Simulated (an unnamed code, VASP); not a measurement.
**SrC2: VASP beside the unnamed code**

```xyz
3
Lattice="2.5173 1.4534 2.3067 -2.5173 1.4534 2.3067 0.0000 -2.9068 2.3067" Properties=species:S:1:pos:R:3 pbc="T T T"
Sr    0.0000    0.0000    0.0000
C     0.0000    0.4500    4.0936
C     0.0000    0.0000    2.8264
```

Alike in both runs: task single point; functional LDA; k mesh 9 × 9 × 9; occupations gaussian, width 0.05 eV; no spin polarisation.

|  | VASP | unnamed code |
| --- | --- | --- |
| version | VASP 6.6.1 | unnamed code |
| potentials or method | VASP PAW LDA potentials, release 64 (Sr_sv, C) | scalar-relativistic, plane waves, PAW |
| plane-wave cutoff (eV) | 520 | 420 |
| valence electrons in the cell | 18 | 18 |

```csv
,VASP,unnamed code,unnamed code less VASP
gap on the k mesh at the Fermi level (eV),0.74,0.76,+0.025
least direct gap on the mesh (eV),1.35,1.36,+0.012
pressure (GPa),-8.9,-9.3,-0.41
largest component of the traceless stress (GPa),13.08,13.28,+0.193
rms of the force components (eV/Å),2.401,2.431,+0.0302
```

Atom by atom the forces differ by 0.035 eV/Å (rms over components).

Caveats: an odd mesh through Γ misses points on the zone boundary, where band edges often lie; forces of over 1 eV/Å show positions far from the minimum, so gaps and moduli don't describe the material at rest.

Time and hardware:

- unnamed code: 17 s of wall time on 1 thread (processor not recorded), started by `dft run input.yaml --threads 1 --pin off --max-ram 1228MiB --backend cpu --events-out ev --progress --plain --runs-dir out`.

Each run was timed once on a shared host, so it is rough. A run may also have computed things that aren't shown. The unnamed code was a development build.
